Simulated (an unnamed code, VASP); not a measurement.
# SnSe in two plane-wave programs, part 2 of 2

One calculation is typed for both programs; each brings its own data sets and cutoff. How far apart do they land?

VASP 6.6.1 and the unnamed code.

So far. Step 3 (VASP: band structure, r2SCAN): The run ends at a pressure of -0.67 GPa.

### 5. VASP: band structure, LDA

Level of this step: LDA; plane waves and PAW (Sn_d, Se) (VASP).

The same path points are solved in both programs, so levels can be compared one by one. The cell compared in this pair holds 50.95 Å³, against 54.54 Å³ for the pair before.

INCAR reads:

```
SYSTEM = SnSe
PREC = Accurate
ENCUT = 350
EDIFF = 1E-06
NELM = 100
ISMEAR = 0
SIGMA = 0.03
LREAL = .FALSE.
ALGO = Normal
GGA = CA
NBANDS = 22
LORBIT = 11
LWAVE = .FALSE.
LCHARG = .FALSE.
KPAR = 4
LASPH = .TRUE.
```

POSCAR reads:

```
SnSe
1.0
    0.0000000000      2.9423260055      2.9423260055
    2.9423260055      0.0000000000      2.9423260055
    2.9423260055      2.9423260055      0.0000000000
Sn Se
1 1
Direct
    0.0000000000      0.0000000000      0.0000000000
    0.5000000000      0.5000000000      0.5000000000
```

KPOINTS reads:

```
Automatic mesh
0
Gamma
6 6 6
0 0 0
```

KPOINTS_OPT reads:

```
Line mode
10
Line-mode
Reciprocal
  0.00000000   0.00000000   0.00000000 GAMMA
  0.50000000   0.00000000   0.50000000 X

  0.50000000   0.00000000   0.50000000 X
  0.50000000   0.25000000   0.75000000 W

  0.50000000   0.25000000   0.75000000 W
  0.37500000   0.37500000   0.75000000 K

  0.37500000   0.37500000   0.75000000 K
  0.00000000   0.00000000   0.00000000 GAMMA

  0.00000000   0.00000000   0.00000000 GAMMA
  0.50000000   0.50000000   0.50000000 L

  0.50000000   0.50000000   0.50000000 L
  0.62500000   0.25000000   0.62500000 U

  0.62500000   0.25000000   0.62500000 U
  0.50000000   0.25000000   0.75000000 W

  0.50000000   0.25000000   0.75000000 W
  0.50000000   0.50000000   0.50000000 L

  0.50000000   0.50000000   0.50000000 L
  0.37500000   0.37500000   0.75000000 K

  0.62500000   0.25000000   0.62500000 U
  0.50000000   0.00000000   0.50000000 X
```

The projector-augmented-wave data sets are Sn_d and Se (LDA family, release 64).

The run is started by

```sh
$ mpirun -np 4 vasp_std
```

Numbers of over 12 decimals in the logs are rounded to 6 here.

The log of the run:

```text
[banner, memory and clock lines left out]
running    4 mpi-ranks, on    1 nodes
[...]
LDA part: xc-table for (Slater(with rela. corr.)+CA(PZ))
 , standard interpolation
 POSCAR, INCAR and KPOINTS ok, starting setup
[...]
entering main loop
       N       E                     dE             d eps       ncg     rms          rms(c)
DAV:   1     0.131831679956E+03    0.13183E+03   -0.73261E+03   776   0.877E+02
DAV:   2     0.394091350357E+01   -0.12789E+03   -0.12098E+03   766   0.292E+02
DAV:   3    -0.934265574602E+01   -0.13284E+02   -0.13201E+02   824   0.748E+01
DAV:   4    -0.967911245180E+01   -0.33646E+00   -0.33636E+00   844   0.124E+01
[...]
DAV:   9    -0.953370822933E+01    0.98251E-04   -0.72104E-04  1016   0.182E-01    0.432E-02
DAV:  10    -0.953370392531E+01    0.43040E-05   -0.66459E-05   898   0.414E-02    0.883E-03
DAV:  11    -0.953370454340E+01   -0.61809E-06   -0.70254E-06   876   0.159E-02
   1 F= -.95337045E+01 E0= -.95337045E+01  d E =-.658812E-17
 Start KPOINTS_OPT (optional k-point list driver)
k-point batch [1-16\100]
       N       E                     dE             ncg
DAV:   1    -0.160102055113E+03   -0.64516E+04      804
DAV:   2    -0.220477509927E+04   -0.20447E+04      760
DAV:   3    -0.242080800114E+04   -0.21603E+03      830
DAV:   4    -0.242617226787E+04   -0.53643E+01      898
DAV:   5    -0.242630142299E+04   -0.12916E+00      898
DAV:   6    -0.242630655392E+04   -0.51309E-02      948
DAV:   7    -0.242630676068E+04   -0.20676E-03      990
DAV:   8    -0.242630676198E+04   -0.12972E-05      790
DAV:   9    -0.242630676205E+04   -0.73153E-07      562
[...]
k-point batch [97-100\100]
       N       E                     dE             ncg
DAV:   1     0.689181085693E+04   -0.25271E+04      208
DAV:   2     0.640138167147E+04   -0.49043E+03      202
DAV:   3     0.634831192533E+04   -0.53070E+02      234
DAV:   4     0.634696361543E+04   -0.13483E+01      208
DAV:   5     0.634692870541E+04   -0.34910E-01      250
DAV:   6     0.634692756448E+04   -0.11409E-02      230
DAV:   7     0.634692753724E+04   -0.27242E-04      252
DAV:   8     0.634692753574E+04   -0.15006E-05      174
DAV:   9     0.634692753563E+04   -0.10808E-06      162
```

From OUTCAR (step 5):

```text
  Total       -0.0682510     -0.0682510     -0.0682510     -0.0000000      0.0000000      0.0000000
  in kB       -2.1464318     -2.1464318     -2.1464318     -0.0000000      0.0000000      0.0000000
  external PRESSURE =      -2.1464318 kB  Pullay stress =       0.0000000 kB

 POSITION                                       TOTAL-FORCE (eV/Angst)
 -----------------------------------------------------------------------------------
      0.00000      0.00000      0.00000        -0.000000     -0.000000     -0.000000
      2.94233      2.94233      2.94233         0.000000      0.000000      0.000000
 -----------------------------------------------------------------------------------
    total drift:                               -0.000000      0.000000      0.000000

  FREE ENERGIE OF THE ION-ELECTRON SYSTEM (eV)
  ---------------------------------------------------
  free  energy   TOTEN  =        -9.5337045434 eV

  energy  without entropy=       -9.5337045434  energy(sigma->0) =       -9.53370454

[... 1 part as in an earlier step ...]

[... 2 further parts left out ...]
[key lines of the parts left out:]
E-fermi :   6.2368
```

The run ends at a pressure of -0.21 GPa.

### 6. The unnamed code: band structure, LDA

The same cell, functional (in two slightly different forms), mesh and smearing now go to the unnamed code, which takes its cutoff from its data sets.

input.yaml reads:

```yaml
crystal:
  lattice:
    - [0.0, 2.9423260055, 2.9423260055]
    - [2.9423260055, 0.0, 2.9423260055]
    - [2.9423260055, 2.9423260055, 0.0]
  atoms:
    - { symbol: Sn, position: [0.0, 0.0, 0.0] }
    - { symbol: Se, position: [0.5, 0.5, 0.5] }
hamiltonian:
  xc: lda
  pseudopotentials: { kind: paw }
kpoints:
  mp_grid: { grid: [6, 6, 6] }
  band_path:
    path:
      - [0.0, 0.0, 0.0]
      - [0.16667, 0.0, 0.16667]
      - [0.33333, 0.0, 0.33333]
      - [0.5, 0.0, 0.5]
      - [0.5, 0.08333, 0.58333]
      - [0.5, 0.19444, 0.69444]
      - [0.5, 0.25, 0.75]
      - [0.45833, 0.29167, 0.75]
      - [0.40278, 0.34722, 0.75]
      - [0.375, 0.375, 0.75]
      - [0.20833, 0.20833, 0.41667]
      - [0.08333, 0.08333, 0.16667]
      - [0.0, 0.0, 0.0]
      - [0.22222, 0.22222, 0.22222]
      - [0.38889, 0.38889, 0.38889]
      - [0.51389, 0.47222, 0.51389]
      - [0.55556, 0.38889, 0.55556]
      - [0.61111, 0.27778, 0.61111]
      - [0.61111, 0.25, 0.63889]
      - [0.56944, 0.25, 0.68056]
      - [0.51389, 0.25, 0.73611]
      - [0.5, 0.27778, 0.72222]
      - [0.5, 0.38889, 0.61111]
      - [0.5, 0.47222, 0.52778]
      - [0.48611, 0.48611, 0.52778]
      - [0.43056, 0.43056, 0.63889]
      - [0.38889, 0.38889, 0.72222]
      - [0.59722, 0.19444, 0.59722]
      - [0.55556, 0.11111, 0.55556]
      - [0.5, 0.0, 0.5]
    npoints: 1
scf:
  occupations: { method: gaussian, width: 0.03 }
  n_extra_bands: 7
output:
  forces: true
  stress: true
  eigenvalues: true
  write_density: true
  write_potential: true
  elf: true
  volumetric_format: npy
```

The run is started by

```sh
$ dft run input.yaml --threads 2 --pin off --max-ram 4608MiB --backend cpu --events-out ev --progress --plain --runs-dir out
```

The log of the run:

```text
[...]
Crystal: 2 atoms, lattice volume = 50.945 Å³
Basis set: ecut = 420 eV, 965 PW (Γ)
Bands: 22, of which v1, the nominal top of the filled ones, is band 15 counted from 1 (14 counted from 0)
Symmetry: 48 space group operations
[...]
k-points: 16 of 216
[...]
k-point 0: bands = [... 11 lower, 4.7537, 7.3924, 7.3924, 7.3924, 14.2370, 14.2370, 14.2370, 15.5712, ... 3 higher]
  k-point 1: bands = [... 11 lower, 3.6388, 7.4321, 7.4321, 8.2434, 12.8237, 13.0065, 13.0065, 15.5794, ... 3 higher]
  k-point 2: bands = [... 11 lower, 2.0299, 7.5637, 7.5637, 9.1856, 11.2494, 11.5173, 11.5173, 16.5166, ... 3 higher]
  k-point 15: bands = [... 11 lower, 2.7387, 4.1971, 5.1574, 7.9014, 12.4816, 13.6765, 15.3677, 16.1273, ... 3 higher]
[key lines of the parts left out:]
SCF converged after 6 iterations
Free energy (F): -11263.684777 eV
Fermi energy:    10.068672 eV
P = ⅓ Tr σ = -0.1204 GPa (-1.204 kbar)
```

Run time: 1.4 s. Hardware: 2 threads of Arm Neoverse V2, shared host; peak memory 0.3 GiB.

### 7. Side by side

What differs besides the data sets and the points named for the pairs above, as far as they apply: the two LDA forms differ slightly; the cutoff is 420 eV in the unnamed code and 350 eV in VASP; the unnamed code makes its cores anew for this functional, VASP keeps those of its LDA data sets. Total energies have different zeros and are not compared.

Both answers:

```csv
quantity,unnamed code,VASP,difference
pressure (GPa),-0.12,-0.21,+0.09
gap over the path points (eV),0.212,0.222,-0.010
```

Levels at points of the path, from each program's valence-band top (eV; 4 filled, then empty):

```csv
k (reciprocal lattice),unnamed code,VASP
0.000 0.000 0.000,-5.05 -2.42 -2.42 -2.42 4.43 4.43 4.43,-5.01 -2.42 -2.42 -2.42 4.43 4.43 4.43
0.167 0.000 0.167,-6.16 -2.88 -2.88 -0.89 1.55 4.32 4.32,-6.12 -2.89 -2.89 -0.88 1.54 4.31 4.31
0.333 0.000 0.333,-6.89 -3.66 -3.66 -3.54 3.16 3.89 5.00,-6.87 -3.67 -3.67 -3.54 3.14 3.90 5.00
0.500 0.000 0.500,-6.21 -6.00 -4.00 -4.00 2.73 5.59 5.59,-6.18 -6.01 -4.01 -4.01 2.71 5.59 5.59
0.500 0.083 0.583,-6.58 -5.90 -4.19 -3.31 3.06 4.56 5.76,-6.56 -5.91 -4.20 -3.31 3.04 4.56 5.76
0.500 0.194 0.694,-7.17 -5.48 -4.83 -1.42 2.08 4.18 5.33,-7.15 -5.49 -4.84 -1.42 2.08 4.17 5.32
0.500 0.250 0.750,-7.26 -5.17 -5.17 -0.84 1.42 4.79 4.79,-7.24 -5.18 -5.18 -0.84 1.42 4.78 4.78
0.458 0.292 0.750,-7.29 -5.38 -4.74 -1.24 1.81 4.35 5.18,-7.28 -5.39 -4.75 -1.23 1.81 4.34 5.18
0.403 0.347 0.750,-7.37 -5.54 -3.81 -2.33 2.91 3.87 5.48,-7.35 -5.55 -3.82 -2.33 2.91 3.87 5.48
0.375 0.375 0.750,-7.38 -5.56 -3.48 -2.68 3.26 3.70 5.25,-7.36 -5.57 -3.49 -2.68 3.26 3.69 5.24
```

Among the levels compared (up to four filled and three empty ones at each point), filled levels agree within 46 meV and empty ones within 21 meV. The unnamed code's pressure holds a Pulay correction of 0.03 GPa; VASP's holds none.

### 8. The unnamed code: band structure, r2SCAN, spin-orbit coupling

The same path points are solved in both programs, so levels can be compared one by one. The cell compared in this pair holds 54.54 Å³, against 50.95 Å³ for the pair before.

Edit input.yaml of step 6 so:

```diff
@@ -2,5 +2,5 @@
   lattice:
-    - [0.0, 2.9423260055, 2.9423260055]
-    - [2.9423260055, 0.0, 2.9423260055]
-    - [2.9423260055, 2.9423260055, 0.0]
+    - [0.0, 3.01, 3.01]
+    - [3.01, 0.0, 3.01]
+    - [3.01, 3.01, 0.0]
   atoms:
@@ -9,4 +9,7 @@
 hamiltonian:
-  xc: lda
-  pseudopotentials: { kind: paw }
+  xc: r2scan
+  pseudopotentials: { kind: paw_fr }
+magnetization:
+  noncollinear: true
+  spin_orbit: true
 kpoints:
@@ -48,3 +51,3 @@
   occupations: { method: gaussian, width: 0.03 }
-  n_extra_bands: 7
+  n_extra_bands: 14
 output:
@@ -53,5 +56 @@
   eigenvalues: true
-  write_density: true
-  write_potential: true
-  elf: true
-  volumetric_format: npy
```

The log of the run:

```text
[...]
non-collinear run that drives no moment, with spin-orbit: no starting moment large enough to seed its density (crystal.atoms[].spin), no starting occupations that ask for one, no magnetisation constraint and no magnetic field, so the semilocal B_xc is pinned to zero
Crystal: 2 atoms, lattice volume = 54.542 Å³
[...]
k-point 1: bands = [... 26 lower, 6.7206, 6.7206, 7.4552, 7.4552, 11.9068, 11.9068, 12.4563, 12.4563, ... 10 higher]
  k-point 2: bands = [... 26 lower, 6.8372, 6.8372, 8.5072, 8.5072, 10.4500, 10.4500, 10.8645, 10.8645, ... 10 higher]
  k-point 15: bands = [... 26 lower, 4.4869, 4.4869, 7.0965, 7.0965, 11.7761, 11.7761, 13.3034, 13.3034, ... 10 higher]
[key lines of the parts left out:]
SCF converged after 7 iterations
Magnetization: |M| = 0.0000 μB,  M = (+0.0000, +0.0000, +0.0000) μB
Free energy (F): -11504.096771 eV
Fermi energy:    9.401473 eV
P = ⅓ Tr σ = -0.4817 GPa (-4.817 kbar)
```

Elapsed: 20 s, on 2 threads; peak memory 0.65 GiB.

### 9. VASP: band structure, r2SCAN, spin-orbit coupling

The same cell, functional, mesh and smearing now go to VASP, with its own data sets and cutoff.

INCAR reads:

```
SYSTEM = SnSe
PREC = Accurate
ENCUT = 350
EDIFF = 1E-06
NELM = 100
ISMEAR = 0
SIGMA = 0.03
LREAL = .FALSE.
ALGO = Normal
METAGGA = R2SCAN
LASPH = .TRUE.
LNONCOLLINEAR = .TRUE.
MAGMOM = 0 0 0 0 0 0
NBANDS = 32
GGA_COMPAT = .FALSE.
LSORBIT = .TRUE.
LORBIT = 11
LWAVE = .FALSE.
LCHARG = .FALSE.
KPAR = 4
```

POSCAR reads:

```
SnSe
1.0
    0.0000000000      3.0100000000      3.0100000000
    3.0100000000      0.0000000000      3.0100000000
    3.0100000000      3.0100000000      0.0000000000
Sn Se
1 1
Direct
    0.0000000000      0.0000000000      0.0000000000
    0.5000000000      0.5000000000      0.5000000000
```

KPOINTS is that of step 5.

KPOINTS_OPT is that of step 5.

PAW data sets: Sn_d and Se (PBE family, release 64).

The run is started by

```sh
$ mpirun -np 4 vasp_ncl
```

The log of the run:

```text
[banner, memory and clock lines left out]
running    4 mpi-ranks, on    1 nodes
[...]
[... a notice as in an earlier step ...]

 LDA part: xc-table for (None), standard interpolation
 POSCAR, INCAR and KPOINTS ok, starting setup
[...]
entering main loop
       N       E                     dE             d eps       ncg     rms          rms(c)
DAV:   1     0.132379759712E+03    0.13238E+03   -0.76555E+03  1136   0.128E+03
DAV:   2    -0.202049815758E+02   -0.15258E+03   -0.14609E+03  1072   0.400E+02
DAV:   3    -0.424773796932E+02   -0.22272E+02   -0.21998E+02  1224   0.133E+02
DAV:   4    -0.433786346831E+02   -0.90125E+00   -0.90046E+00  1176   0.301E+01
[...]
DAV:  11    -0.399458817495E+02   -0.29609E-04   -0.91879E-05  1264   0.123E-01    0.194E-02
DAV:  12    -0.399458940602E+02   -0.12311E-04   -0.21693E-05  1152   0.381E-02    0.963E-03
DAV:  13    -0.399458936284E+02    0.43176E-06   -0.75939E-06  1344   0.388E-02
   1 F= -.39945894E+02 E0= -.39945894E+02  d E =-.605238E-15  mag=    -0.0000    -0.0000    -0.0000
 Start KPOINTS_OPT (optional k-point list driver)
k-point batch [1-16\100]
       N       E                     dE             ncg
DAV:   1     0.381781423900E+02   -0.55234E+04     1088
DAV:   2    -0.244090437313E+04   -0.24791E+04     1056
DAV:   3    -0.278177236171E+04   -0.34087E+03     1232
DAV:   4    -0.279462686377E+04   -0.12855E+02     1264
DAV:   5    -0.279501222584E+04   -0.38536E+00     1512
DAV:   6    -0.279501831954E+04   -0.60937E-02     1336
DAV:   7    -0.279501857271E+04   -0.25316E-03     1520
DAV:   8    -0.279501857561E+04   -0.28990E-05     1136
DAV:   9    -0.279501857569E+04   -0.87199E-07      840
[...]
k-point batch [97-100\100]
       N       E                     dE             ncg
DAV:   1     0.634999741347E+04   -0.22212E+04      272
DAV:   2     0.575620500206E+04   -0.59379E+03      256
DAV:   3     0.567721807358E+04   -0.78987E+02      320
DAV:   4     0.567451069793E+04   -0.27074E+01      312
DAV:   5     0.567442891748E+04   -0.81780E-01      408
DAV:   6     0.567442828787E+04   -0.62961E-03      320
DAV:   7     0.567442825828E+04   -0.29584E-04      408
DAV:   8     0.567442825794E+04   -0.34413E-06      272
```

From OUTCAR (step 9):

```text
  Total       -0.2433847     -0.2433847     -0.2433847      0.0000000      0.0000000      0.0000000
  in kB       -7.1494776     -7.1494776     -7.1494776      0.0000000      0.0000000      0.0000000
  external PRESSURE =      -7.1494776 kB  Pullay stress =       0.0000000 kB

 POSITION                                       TOTAL-FORCE (eV/Angst)
 -----------------------------------------------------------------------------------
      0.00000      0.00000      0.00000         0.000000      0.000000      0.000000
      3.01000      3.01000      3.01000         0.000000      0.000000     -0.000000
 -----------------------------------------------------------------------------------
    total drift:                               -0.000000      0.000000      0.000000

  FREE ENERGIE OF THE ION-ELECTRON SYSTEM (eV)
  ---------------------------------------------------
  free  energy   TOTEN  =       -39.9458936284 eV

  energy  without entropy=      -39.9458936284  energy(sigma->0) =      -39.94589363

 magnetization (x)
# of ion       s       p       d       tot
------------------------------------------
    1        0.000   0.000  -0.000   0.000
    2        0.000  -0.000  -0.000   0.000
--------------------------------------------------
tot          0.000   0.000  -0.000   0.000

 magnetization (y)
# of ion       s       p       d       tot
------------------------------------------
    1        0.000  -0.000  -0.000   0.000
    2       -0.000   0.000   0.000  -0.000
--------------------------------------------------
tot          0.000  -0.000  -0.000   0.000

 magnetization (z)
# of ion       s       p       d       tot
------------------------------------------
    1       -0.000  -0.000  -0.000  -0.000
    2        0.000   0.000   0.000   0.000
--------------------------------------------------
tot         -0.000  -0.000  -0.000  -0.000

[... 1 part as in an earlier step ...]

[... 2 further parts left out ...]
[key lines of the parts left out:]
E-fermi :   5.8083
```

The run ends at a pressure of -0.71 GPa.

### 10. Comparison

What differs besides the data sets and the points named for the pairs above, as far as they apply: spin-orbit coupling enters by fully relativistic files in the unnamed code and inside the spheres in VASP; the data sets hold 30 valence electrons in the unnamed code (fully relativistic PAW (standard-fr) files) and 20 in VASP. Total energies have different zeros and are not compared.

Both answers:

```csv
quantity,unnamed code,VASP,difference
pressure (GPa),-0.48,-0.71,+0.23
gap over the path points (eV),0.202,0.196,+0.006
```

Levels at points of the path, from each program's valence-band top (eV; 8 filled, then empty):

```csv
k (reciprocal lattice),unnamed code,VASP
0.000 0.000 0.000,-5.24 -5.24 -2.94 -2.94 -2.51 -2.51 -2.51 -2.51 3.82 3.82 4.61 4.61 4.61 4.61,-5.25 -5.25 -2.94 -2.94 -2.51 -2.51 -2.51 -2.51 3.84 3.84 4.61 4.61 4.61 4.61
0.167 0.000 0.167,-6.32 -6.32 -3.23 -3.23 -2.94 -2.94 -1.15 -1.15 1.54 1.54 4.07 4.07 4.51 4.51,-6.33 -6.33 -3.22 -3.22 -2.94 -2.94 -1.15 -1.15 1.55 1.55 4.07 4.07 4.50 4.50
0.333 0.000 0.333,-7.00 -7.00 -3.93 -3.93 -3.67 -3.67 -3.60 -3.60 3.54 3.54 3.74 3.74 4.67 4.67,-7.01 -7.01 -3.93 -3.93 -3.67 -3.67 -3.61 -3.61 3.54 3.54 3.74 3.74 4.67 4.67
0.500 0.000 0.500,-6.33 -6.33 -5.96 -5.96 -4.25 -4.25 -3.98 -3.98 3.12 3.12 5.16 5.16 5.73 5.73,-6.35 -6.35 -5.96 -5.96 -4.24 -4.24 -3.98 -3.98 3.12 3.12 5.17 5.17 5.72 5.72
0.500 0.083 0.583,-6.69 -6.69 -5.86 -5.86 -4.30 -4.30 -3.43 -3.43 3.41 3.41 4.39 4.39 5.68 5.68,-6.70 -6.70 -5.86 -5.86 -4.30 -4.30 -3.43 -3.43 3.40 3.40 4.39 4.39 5.68 5.68
0.500 0.194 0.694,-7.26 -7.26 -5.47 -5.47 -4.86 -4.86 -1.64 -1.64 2.03 2.03 4.37 4.37 5.32 5.32,-7.27 -7.27 -5.47 -5.47 -4.86 -4.86 -1.64 -1.64 2.03 2.03 4.37 4.37 5.32 5.32
0.500 0.250 0.750,-7.34 -7.34 -5.20 -5.20 -5.17 -5.17 -1.12 -1.12 1.42 1.42 4.85 4.85 4.90 4.90,-7.35 -7.35 -5.20 -5.20 -5.17 -5.17 -1.12 -1.12 1.42 1.42 4.85 4.85 4.90 4.90
0.458 0.292 0.750,-7.38 -7.38 -5.38 -5.38 -4.78 -4.78 -1.46 -1.46 1.78 1.78 4.47 4.47 5.19 5.19,-7.39 -7.39 -5.38 -5.38 -4.78 -4.78 -1.47 -1.47 1.78 1.78 4.47 4.47 5.19 5.19
0.403 0.347 0.750,-7.44 -7.44 -5.52 -5.52 -3.92 -3.92 -2.46 -2.46 2.83 2.83 3.90 3.90 5.42 5.42,-7.45 -7.45 -5.52 -5.52 -3.92 -3.92 -2.46 -2.46 2.83 2.83 3.90 3.90 5.42 5.42
0.375 0.375 0.750,-7.46 -7.46 -5.54 -5.54 -3.63 -3.63 -2.77 -2.77 3.19 3.19 3.65 3.65 5.39 5.39,-7.46 -7.46 -5.54 -5.54 -3.63 -3.63 -2.77 -2.77 3.20 3.20 3.65 3.65 5.39 5.39
```

Among the levels compared (up to four filled and three empty ones at each point), filled levels agree within 16 meV and empty ones within 18 meV.

### 11. Summary of results

```
difference in gap over the path points (band structure, r2SCAN)                      : 3.0e-4 eV
difference in gap over the path points (band structure, LDA)                         : -0.010 eV
difference in gap over the path points (band structure, r2SCAN, spin-orbit coupling) : 0.0059 eV
```

**Reading.** The difference in gap over the path points is -0.010 eV (band structure, LDA), within the 0.08 eV picked in this series as the mark of a large difference. 2 further runs on this material are not shown. How closely two codes agree says nothing of how well the functional describes the real material.

[Lines on the potential files, build, host, timing and source positions are cut from VASP's logs without a mark.]

[Logs are printed without paths, hosts, clocks, repeated set-up lines and the standing remarks that a program may print on its own settings, such as how far it seeks lower states.]

[Hosts, paths, dates, database ids (printed as entryN), source tags and the programs' standing remarks are cut or masked in the printed files.]
